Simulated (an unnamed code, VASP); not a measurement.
## CaF2 (Fluorite): VASP beside the unnamed code

One calculation is typed for both programs; each brings its own data sets. How far apart do they land? The cell is taken from a series of runs on this material, whose earlier steps may have relaxed, scaled, displaced or heated it; both programs get it as it stands.

Method: plane waves, with VASP 6.6.1 beside it; HSE06, in the unnamed code.

### 1. Starting point

Symmetry: Fm-3m, No. 225, cubic system. Conventional cell: a = 5.510 Å, b = 5.510 Å, c = 5.510 Å, α = 90.00°, β = 90.00°, γ = 90.00°. Nearest to Ca lie 8 F at 2.39 Å. F has 4 Ca at 2.39 Å nearest. Farther neighbours and most contacts between anions are not listed.

### 2. The unnamed code: single point, HSE06

The unnamed code runs on its default PAW (the set named soft_2) files.

A single point takes one fixed geometry, so differences don't come from the geometry; what else differs is listed under the comparison.

Contents of input.yaml:

```yaml
crystal:
  lattice:
    - [0.0, 2.7551991925, 2.7551991925]
    - [2.7551991925, 0.0, 2.7551991925]
    - [2.7551991925, 2.7551991925, 0.0]
  atoms:
    - { symbol: Ca, position: [0.0, 0.0, 0.0] }
    - { symbol: F, position: [0.25, 0.25, 0.25] }
    - { symbol: F, position: [0.75, 0.75, 0.75] }
kpoints:
  mp_grid: { grid: [4, 4, 4] }
  band_path:
    path:
      - [0.0, 0.0, 0.0]
      - [0.5, 0.0, 0.5]
      - [0.625, 0.25, 0.625]
      - [0.375, 0.375, 0.75]
      - [0.5, 0.5, 0.5]
      - [0.5, 0.25, 0.75]
    npoints: 1
hamiltonian:
  xc: hse06
scf:
  occupations: { method: fixed }
  n_extra_bands: 5
output:
  eigenvalues: true
  write_density: true
  write_potential: true
  elf: true
  volumetric_format: npy
```

Launch:

```console
$ dft run input.yaml --threads 3 --pin off --max-ram 92160MiB --backend cuda --devices 1 --max-vram 13GiB --events-out ev --progress --plain --runs-dir out
```

Numbers of over 12 decimals in the logs are rounded to 6 here.

Output:

```text
scf.n_extra_bands = 5 over 12 filled bands (N_el = 24.0): the run solves 17 bands
GPUs: using 1 of 1 available (devices: 1).
Engine: dft, x86_64-unknown-linux-gnu
Pseudopotentials: kind: paw
Pseudopotential: Ca, paw, valence charge 10, recommended cutoff 420 eV (normal), Ca.paw
Pseudopotential: F, paw, valence charge 7, recommended cutoff 420 eV (normal), F.paw
Functional definition: HSE06
  parameter a = 0.25
  parameter omega = 0.11/bohr
  exchange = pbe_x - a*pbe_x_sr(omega) + a*exact_x_sr(omega)
  correlation = pbe_c
davidson cushion auto → on  (no smearing: the cushion is to keep the highest requested band from converging to the state above it; pin scf.eigensolver.cushion to override)
device memory: the entry about to start is reckoned to put 0.8 GiB on a device that reports 62.4 GiB free (of which the cap on the GPU budget leaves the run 13.0 GiB)
GPU FFT provider: cuFFT
GPU libraries: cuBLAS 13.8.2, cuFFT 12.4.0, cuSOLVER 12.3.4
Crystal: 3 atoms, lattice volume = 41.830 Å³
Basis set: ecut = 420 eV, 869 PW (Γ)
Bands: 17, of which v1, the nominal top of the filled ones, is band 12 counted from 1 (11 counted from 0)
Symmetry: 48 space group operations
Space group: Fm-3m (ITA 225), of the structure as read, at distance tolerance 3.5e-5 Å
k-points: 8 of 64
Non-local potential: Ca, projectors of the file, l = 0: 3, l = 1: 2, l = 2: 2
Non-local potential: F, projectors of the file, l = 0: 2, l = 1: 2, l = 2: 1
PAW form: soft (Blöchl's): semilocal exchange-correlation on the pseudo side does not see the compensation charge
PAW frozen core: Ca, regenerated for the run's functional, and the local potential with it (the file was generated under x = pbe(κ = 0.804, μ = 0.219515), c = pbe(β = 0.066725))
PAW frozen core: F, regenerated for the run's functional, and the local potential with it (the file was generated under x = pbe(κ = 0.804, μ = 0.219515), c = pbe(β = 0.066725))
PAW one-centre angular grid: Ca, 110 points (default); XC on 64 Gauss nodes
PAW one-centre angular grid: F, 110 points (default); XC on 64 Gauss nodes
Initial density: superposition of atomic densities (neutral atoms: chi_scale 0, normalization atom), corrected by the library's trained network
Initial wavefunctions: pseudopotential atomic-orbital guess
GPU buffer pool allocated for 19683 grid points (all kernels)
GPU transforms: local potential and band sums: pruned to the plane-wave sphere, on 25×25×27
Functional: x = pbe(κ = 0.804, μ = 0.219515), c = pbe(β = 0.066725), warm-up for x = pbe(κ = 0.804, μ = 0.219515) + 0.25 (exact − pbe) at short range (hse, ω = 0.207870 Å⁻¹), c = pbe(β = 0.066725); HSE06 as pw.x's `hse` composes it (authors' and Libxc's form: `xc: wpbeh`)
SCF iter   1: F=—  HF=-3439.811225 eV  |F-HF|=—  |Δ(HF+E_count)|=         —  Δρ=6.01e-4  dr2=5.64e-5  ethr=1.77e-3  ⟨swp⟩=2.0  Hψ=1002  notcnv=0
preconditioner: auto → none  [insulator: Δε(μ)=7.142 eV  Ē_g=18.550 eV  n_scr=14 (ndim 8)  ℏωp=26.9 eV  f_vac=0.127]
SCF iter   2: F=-3439.811537 eV  HF=-3439.811460 eV  |F-HF|=7.66e-5  |Δ(HF+E_count)|=   2.35e-4  Δρ=3.08e-4  dr2=9.54e-6  ethr=2.35e-7  ⟨swp⟩=4.6  Hψ=491  notcnv=0
SCF 1 stopped early in 2 iterations: F = -3439.811537 eV  dr2 = 9.54e-6
  greatest PAW one-centre occupation: 0.995 electrons in one spin orbital (limit 2), on the Ca atom at site 0 (counted from 0), in its partial waves of l = 0
device memory: the entry about to start is reckoned to put 1.5 GiB on a device that reports 62.3 GiB free (of which the cap on the GPU budget leaves the run 13.0 GiB)
GPU FFT provider: cuFFT
GPU libraries: cuBLAS 13.8.2, cuFFT 12.4.0, cuSOLVER 12.3.4
Initial density: handed on by an earlier stage of this run
Initial wavefunctions: those handed on with the density
GPU buffer pool allocated for 19683 grid points (all kernels)
GPU transforms: local potential and band sums: pruned to the plane-wave sphere, on 25×25×27
Functional: x = pbe(κ = 0.804, μ = 0.219515) + 0.25 (exact − pbe) at short range (hse, ω = 0.207870 Å⁻¹), c = pbe(β = 0.066725); HSE06 as pw.x's `hse` composes it (authors' and Libxc's form: `xc: wpbeh`)
Exchange kernel: α = 0.2500, screened, ω = 0.2079 Å⁻¹, Wigner–Seitz truncation, v(0) = 1022.9228 eV·Å³, q-mesh 4×4×4, nearest image of the exchange supercell L = 15.59 Å, pair-density grid 18×18×18, without the augmentation charges, whose exchange is taken in its separable form by FFT convolution over the k-point mesh (sized by the pseudopotential files, 24×24×24 at the most), smooth part of the exact exchange by density-matrix convolution in up to 684.8 MiB of GPU memory as planned if the GPU has room (build and FFT work areas not counted)
Frozen-core exchange: fock
SCF iter   1: F=—  HF=-3440.376382 eV  |F-HF|=—  |Δ(HF+E_count)|=         —  Δρ=9.97e-3  dr2=5.22e-2  ethr=3.97e-7  ⟨swp⟩=7.5  Hψ=745  notcnv=0
preconditioner: auto → none  [insulator: Δε(μ)=9.372 eV  Ē_g=21.839 eV  n_scr=14 (ndim 8)  ℏωp=26.9 eV  f_vac=0.128]
SCF iter   2: F=—  HF=-3440.360306 eV  |F-HF|=—  |Δ(HF+E_count)|=   1.61e-2  Δρ=6.88e-3  dr2=6.42e-3  ethr=3.97e-7  ⟨swp⟩=5.1  Hψ=632  notcnv=0
SCF iter   3: F=—  HF=-3440.365259 eV  |F-HF|=—  |Δ(HF+E_count)|=   4.95e-3  Δρ=2.49e-3  dr2=1.53e-3  ethr=3.97e-7  ⟨swp⟩=4.8  Hψ=536  notcnv=0
SCF iter   4: F=—  HF=-3440.364691 eV  |F-HF|=—  |Δ(HF+E_count)|=   5.67e-4  Δρ=1.04e-3  dr2=2.80e-4  ethr=3.97e-7  ⟨swp⟩=4.0  Hψ=463  notcnv=0
iter 5 solved again at ethr=7.79e-10 eV; its pass at ethr=3.97e-7 eV (dr2=1.87e-7 eV) is discarded
SCF iter   5: F=—  HF=-3440.364600 eV  |F-HF|=—  |Δ(HF+E_count)|=   9.12e-5  Δρ=3.89e-5  dr2=3.24e-5  ethr=7.79e-10  ⟨swp⟩=4.0  Hψ=867  notcnv=0
SCF iter   6: F=—  HF=-3440.364935 eV  |F-HF|=—  |Δ(HF+E_count)|=   3.35e-4  Δρ=6.16e-4  dr2=1.01e-4  ethr=7.79e-10  ⟨swp⟩=5.0  Hψ=630  notcnv=0
SCF iter   7: F=-3440.364901 eV  HF=-3440.364901 eV  |F-HF|=2.37e-9  |Δ(HF+E_count)|=   3.44e-5  Δρ=7.34e-6  dr2=4.66e-7  ethr=7.79e-10  ⟨swp⟩=5.0  Hψ=597  notcnv=0
SCF 2 stopped early in 7 iterations: F = -3440.364901 eV  dr2 = 4.66e-7
  greatest PAW one-centre occupation: 0.996 electrons in one spin orbital (limit 2), on the Ca atom at site 0 (counted from 0), in its partial waves of l = 0
hybrid outer 1: dexx = +8.202e-3 eV, tail = 1.16e-5 eV
GPU FFT provider: cuFFT
GPU libraries: cuBLAS 13.8.2, cuFFT 12.4.0, cuSOLVER 12.3.4
GPU buffer pool allocated for 19683 grid points (all kernels)
GPU transforms: local potential and band sums: pruned to the plane-wave sphere, on 25×25×27
Exchange kernel: α = 0.2500, screened, ω = 0.2079 Å⁻¹, Wigner–Seitz truncation, v(0) = 1022.9228 eV·Å³, q-mesh 4×4×4, nearest image of the exchange supercell L = 15.59 Å, pair-density grid 18×18×18, without the augmentation charges, whose exchange is taken in its separable form by FFT convolution over the k-point mesh (sized by the pseudopotential files, 24×24×24 at the most), smooth part of the exact exchange by density-matrix convolution in up to 684.8 MiB of GPU memory as planned if the GPU has room (build and FFT work areas not counted)
Frozen-core exchange: fock
SCF iter   1: F=—  HF=-3440.365043 eV  |F-HF|=—  |Δ(HF+E_count)|=         —  Δρ=6.88e-5  dr2=1.33e-6  ethr=2.42e-7  ⟨swp⟩=3.0  Hψ=373  notcnv=0
preconditioner: auto → none  [insulator: Δε(μ)=9.204 eV  Ē_g=21.642 eV  n_scr=14 (ndim 8)  ℏωp=26.9 eV  f_vac=0.134]
iter 2 solved again at ethr=1.77e-10 eV; its pass at ethr=5.24e-9 eV (dr2=4.26e-8 eV) is discarded
SCF iter   2: F=-3440.365043 eV  HF=-3440.365043 eV  |F-HF|=2.13e-9  |Δ(HF+E_count)|=   3.86e-7  Δρ=2.00e-5  dr2=5.36e-8  ethr=1.77e-10  ⟨swp⟩=3.0  Hψ=710  notcnv=0
SCF 3 converged in 2 iterations: F = -3440.365043 eV  dr2 = 5.36e-8
hybrid outer 2: dexx = +1.834e-7 eV, tail = 1.27e-7 eV, Δε = 9.15e-4 eV (about 1.05e-4 eV left of the loop's levels)
device memory: the entry about to start is reckoned to put 0.3 GiB on a device that reports 60.1 GiB free (of which the cap on the GPU budget leaves the run 13.0 GiB)
NSCF: frozen V_eff on 6 k-points
hybrid SCF converged: 2 outer / 9 inner (+2 warm-up), last move |dexx| = 1.83e-7 eV, tail = 1.27e-7 eV
Stability not checked: this state was not tested for a lower state beside it, because the functional holds exact exchange (a hybrid, or Hartree-Fock), whose exchange loop this test does not read (fock_operator; see scf.lower_state_search)
Free energy (F): -3440.365043 eV
Frozen-core exchange: fock
Harris-Foulkes:  -3440.365043 eV  (|F-HF|=2.13e-9)
Internal energy: -3440.365043 eV  (E = F + TS)
E sigma→0 (E₀):  -3440.365043 eV
Fermi energy:    1.470009 eV
--- Per-component energies (eV) ---
  E_band       = -245.739226
  E_kinetic    = 696.856928
  E_local      = -1812.481188  (includes V_loc(G=0)·N_el)
  E_nonlocal   = 206.914672
  E_hartree    = 647.305617
  E_xc         = -238.868614
  E_vxc        = -299.969532  (∫ρ·V_xc dr)
  E_exx        = -82.359933  (= α·E_x^exact, valence–valence)
  E_paw        = -1238.479842  (= ΣΔE_a)
  E_vpaw       = -166.952232  (= ΣTr[D̂ρ^β])
  E_aug_tail   = 0.004068  (compensation charges beyond the density's cutoff)
  E_ewald      = -1619.044130
  E_core_change = -0.212621  (= ΣΔE_core)
  E_smearing   = -0.000000  (= −TS)
  E_closure    = -0.000000  (closes the sum)
  Σ components = -3440.365043   (vs F -3440.365043, Δ=0.00e0)
--- Band table (eV; the first three rows and the last of 8) ---
  k-point 0: bands = [... 8 lower, -0.6338, 1.2070, 1.2070, 1.2070, 10.6729, 13.1649, 13.1649, 15.3214, ... 1 higher]
  k-point 1: bands = [... 8 lower, -0.2194, 0.6621, 0.9538, 0.9538, 12.0095, 13.2653, 13.2653, 14.8857, ... 1 higher]
  k-point 2: bands = [... 8 lower, 0.1637, 0.2239, 0.6047, 0.6047, 13.3729, 13.3729, 13.6993, 14.1433, ... 1 higher]
  k-point 7: bands = [... 8 lower, 0.4096, 0.4096, 1.2089, 1.3787, 12.1869, 13.7854, 13.9193, 13.9193, ... 1 higher]
```

Run time: 5.9 s. Hardware: 1 × NVIDIA H100 80GB HBM3 (shared by up to 6 runs) with 3 threads of AMD EPYC 7R13 (Zen 3), shared host; peak memory 1 GiB.

The column dr2 measures how far the density is from self-consistency, as an energy; F and HF (Harris–Foulkes) agree once it is small.

### 3. VASP: single point, HSE06

The same cell, functional and mesh now go to VASP, with its own data sets.

Lines of VASP's logs that name or quote its potential files are left out.

The run reads the wave functions of an earlier VASP run, which isn't shown here.

Contents of INCAR:

```
SYSTEM = CaF2
PREC = Accurate
ENCUT = 520
EDIFF = 1E-06
NELM = 100
ISMEAR = 0
SIGMA = 0.01
LREAL = .FALSE.
ALGO = Normal
LHFCALC = .TRUE.
AEXX = 0.25
GGA = PE
HFSCREEN = 0.208
LASPH = .TRUE.
NBANDS = 18
PRECFOCK = Fast
LORBIT = 11
LWAVE = .FALSE.
LCHARG = .FALSE.
KPAR = 8
ISIF = 2
```

Contents of POSCAR:

```
CaF2
1.0
    0.0000000000      2.7551991925      2.7551991925
    2.7551991925      0.0000000000      2.7551991925
    2.7551991925      2.7551991925      0.0000000000
Ca F
1 2
Direct
    0.0000000000      0.0000000000      0.0000000000
    0.2500000000      0.2500000000      0.2500000000
    0.7500000000      0.7500000000      0.7500000000
```

Contents of KPOINTS:

```
Automatic mesh
0
Gamma
4 4 4
0 0 0
```

PAW data sets: Ca_sv and F (PBE family, release 64).

Launch:

```console
$ mpirun -np 8 vasp_std
```

Output:

```text
[banner, memory and clock lines left out]
running    8 mpi-ranks, on    1 nodes
 distrk:  each k-point on    1 cores,    8 groups
 distr:  one band on    1 cores,    1 groups

 POSCAR found type information on POSCAR CaF
 POSCAR found :  2 types and       3 ions
|                                                                             |
|           W    W    AA    RRRRR   N    N  II  N    N   GGGG   !!!           |
|           W    W   A  A   R    R  NN   N  II  NN   N  G    G  !!!           |
|           W    W  A    A  R    R  N N  N  II  N N  N  G       !!!           |
|           W WW W  AAAAAA  RRRRR   N  N N  II  N  N N  G  GGG   !            |
|           WW  WW  A    A  R   R   N   NN  II  N   NN  G    G                |
|           W    W  A    A  R    R  N    N  II  N    N   GGGG   !!!           |
|                                                                             |
|     For optimal performance we recommend to set                             |
|       NCORE = 2 up to number-of-cores-per-socket                            |
|     NCORE specifies how many cores store one orbital (NPAR=cpu/NCORE).      |
|     This setting can greatly improve the performance of VASP for DFT.       |
|     The default, NCORE=1 might be grossly inefficient on modern             |
|     multi-core architectures or massively parallel machines. Do your        |
|     Unfortunately you need to use the default for GW and RPA                |
|     calculations (for HF NCORE is supported but not extensively tested      |
|     yet).                                                                   |
|                                                                             |

 LDA part: xc-table for (Slater+PW92), standard interpolation
 found WAVECAR, reading the header
 POSCAR, INCAR and KPOINTS ok, starting setup
 FFT: planning ... GRIDC
 FFT: planning ... GRID_SOFT
 FFT: planning ... GRID
 reading WAVECAR
 the WAVECAR file was read successfully
 initial charge from wavefunction
 entering main loop
       N       E                     dE             d eps       ncg     rms          rms(c)
DAV:   1    -0.206051481534E+02   -0.20605E+02   -0.48762E-01   328   0.761E+00    0.663E-01
DAV:   2    -0.205976259165E+02    0.75222E-02   -0.45442E-02   304   0.230E+00    0.322E-01
DAV:   3    -0.205959130562E+02    0.17129E-02   -0.10022E-02   334   0.839E-01    0.243E-01
DAV:   4    -0.205954866545E+02    0.42640E-03   -0.62085E-04   404   0.228E-01    0.147E-01
DAV:   5    -0.205952546247E+02    0.23203E-03   -0.21959E-04   352   0.142E-01    0.725E-02
DAV:   6    -0.205951912800E+02    0.63345E-04   -0.37789E-05   376   0.662E-02    0.396E-02
DAV:   7    -0.205951691711E+02    0.22109E-04   -0.85884E-06   376   0.329E-02    0.239E-02
DAV:   8    -0.205951627218E+02    0.64492E-05   -0.38546E-06   360   0.203E-02    0.147E-02
DAV:   9    -0.205951610715E+02    0.16503E-05   -0.11301E-06   276   0.122E-02    0.878E-03
DAV:  10    -0.205951607827E+02    0.28884E-06   -0.55804E-07   250   0.799E-03
   1 F= -.20595161E+02 E0= -.20595161E+02  d E =-.438678E-24
```

Parts of OUTCAR (step 3):

```text
ion  position               nearest neighbor table
   1  0.000  0.000  0.000-   3 2.39   3 2.39   3 2.39   2 2.39   3 2.39   2 2.39   2 2.39   2 2.39

  LATTYP: Found a face centered cubic cell.
 ALAT       =     5.5103983850

 Subroutine GETGRP returns: Found 48 space group operations
 (whereof 48 operations were pure point group operations)

The static configuration has the point symmetry O_h .

 Found      8 irreducible k-points:

   k-points           NKPTS =      8   k-points in BZ     NKDIM =     64   number of bands    NBANDS=     18

   dimension x,y,z NGX =    30 NGY =   30 NGZ =   30
   dimension x,y,z NGXF=    60 NGYF=   60 NGZF=   60

   ENCUT  =  520.0 eV  38.22 Ry    6.18 a.u.   7.24  7.24  7.24*2*pi/ulx,y,z

   NELECT =      24.0000    total number of electrons

 k-points in reciprocal lattice and weights: Automatic mesh
   0.00000000  0.00000000  0.00000000       0.016
   0.25000000  0.00000000  0.00000000       0.125
   0.50000000  0.00000000  0.00000000       0.062
   0.25000000  0.25000000  0.00000000       0.094
   0.50000000  0.25000000  0.00000000       0.375
  -0.25000000  0.25000000  0.00000000       0.188
   0.50000000  0.50000000  0.00000000       0.047
  -0.25000000  0.50000000  0.25000000       0.094

  exchange ACFDT corr.  =         0.00000000  see jH, gK, PRB 81, 115126

 average (electrostatic) potential at core
       1 -41.2055       2 -69.6691       3 -69.6691

 E-fermi :  -2.6358

 k-point     1 :       0.0000    0.0000    0.0000
  band No.  band energies     occupation
    ...
      8      -4.8166      2.00000
      9      -4.8165      2.00000
     10      -2.9688      2.00000
     11      -2.9688      2.00000
     12      -2.9686      2.00000
     13       6.4677      0.00000
     14       8.9930      0.00000
     15       8.9930      0.00000
     16      11.1578      0.00000
     17      11.1578      0.00000
    ...

 k-point     2 :       0.2500    0.0000    0.0000
  band No.  band energies     occupation
    ...
      8      -4.5602      2.00000
      9      -4.3987      2.00000
     10      -3.5179      2.00000
     11      -3.2226      2.00000
     12      -3.2225      2.00000
     13       7.8102      0.00000
     14       9.0935      0.00000
     15       9.0935      0.00000
     16      10.7186      0.00000
     17      11.0203      0.00000
    ...

 k-point     3 :       0.5000    0.0000    0.0000
  band No.  band energies     occupation
    ...
      8      -4.1990      2.00000
      9      -4.0187      2.00000
     10      -3.9524      2.00000
     11      -3.5707      2.00000
     12      -3.5705      2.00000
     13       9.2013      0.00000
     14       9.2013      0.00000
     15       9.5225      0.00000
     16       9.9539      0.00000
     17      10.8822      0.00000
    ...

  Total       -0.3958884     -0.3958884     -0.3958884      0.0000000      0.0000000     -0.0000000
  in kB      -15.1633218    -15.1633218    -15.1633218      0.0000000      0.0000000     -0.0000000
  external PRESSURE =     -15.1633218 kB  Pullay stress =       0.0000000 kB

  energy-cutoff  :      520.00
  volume of cell :       41.83
      direct lattice vectors                 reciprocal lattice vectors
     0.000000000  2.755199193  2.755199193    -0.181475082  0.181475082  0.181475082
     2.755199193  0.000000000  2.755199193     0.181475082 -0.181475082  0.181475082
     2.755199193  2.755199193  0.000000000     0.181475082  0.181475082 -0.181475082

 POSITION                                       TOTAL-FORCE (eV/Angst)
 -----------------------------------------------------------------------------------
      0.00000      0.00000      0.00000        -0.000000     -0.000000     -0.000000
      1.37760      1.37760      1.37760        -0.000000     -0.000000     -0.000000
      4.13280      4.13280      4.13280         0.000000      0.000000      0.000000
 -----------------------------------------------------------------------------------
    total drift:                               -0.000000     -0.000000     -0.000000

  FREE ENERGIE OF THE ION-ELECTRON SYSTEM (eV)
  ---------------------------------------------------
  free  energy   TOTEN  =       -20.5951607827 eV

  energy  without entropy=      -20.5951607827  energy(sigma->0) =      -20.59516078

 total charge
# of ion       s       p       d       tot
------------------------------------------
    1        2.015   5.869   0.170   8.054
    2        1.741   4.423   0.000   6.164
    3        1.741   4.423   0.000   6.164
--------------------------------------------------
tot          5.497  14.714   0.170  20.381

[... 3 further parts left out ...]
```

The run ends at a pressure of -1.52 GPa.

### 4. Differences

Known differences besides the potentials themselves: exact exchange at q = 0 is treated differently, which shows on coarse meshes; VASP keeps PBE cores, the unnamed code makes them for the functional; fixed occupations in the unnamed code, narrow Gaussian smearing in VASP; the cutoff is 420 eV in the unnamed code and 520 eV in VASP; VASP takes a coarser grid for exact exchange (PRECFOCK = Fast). Total energies have different zeros and are not compared.

Compared:

| quantity | unnamed code | VASP | difference |
| --- | --- | --- | --- |
| gap on the k mesh (eV) | 9.203 | 9.173 | +0.030 |

A gap on the mesh is an upper bound, since the band edges may lie between its points.

### 5. Results

| Property | Result |
| --- | --- |
| difference in gap on the k mesh (single point, HSE06) | 0.030 eV |

**Reading.** The difference in gap on the k mesh is 0.030 eV (single point, HSE06), within the 0.08 eV picked in this series as the mark of a large difference. How closely two codes agree says nothing of how well the functional describes the real material.

[Lines on the potential files, build, host, timing and source positions are cut from VASP's logs without a mark.]

[Logs are printed without paths, hosts, clocks, repeated set-up lines and the standing remarks that a program may print on its own settings, such as how far it seeks lower states.]

[Hosts, paths, dates, database ids (printed as entryN), source tags and the programs' standing remarks are cut or masked in the printed files.]

[VASP runs that did not converge can be left out without a line of their own.]
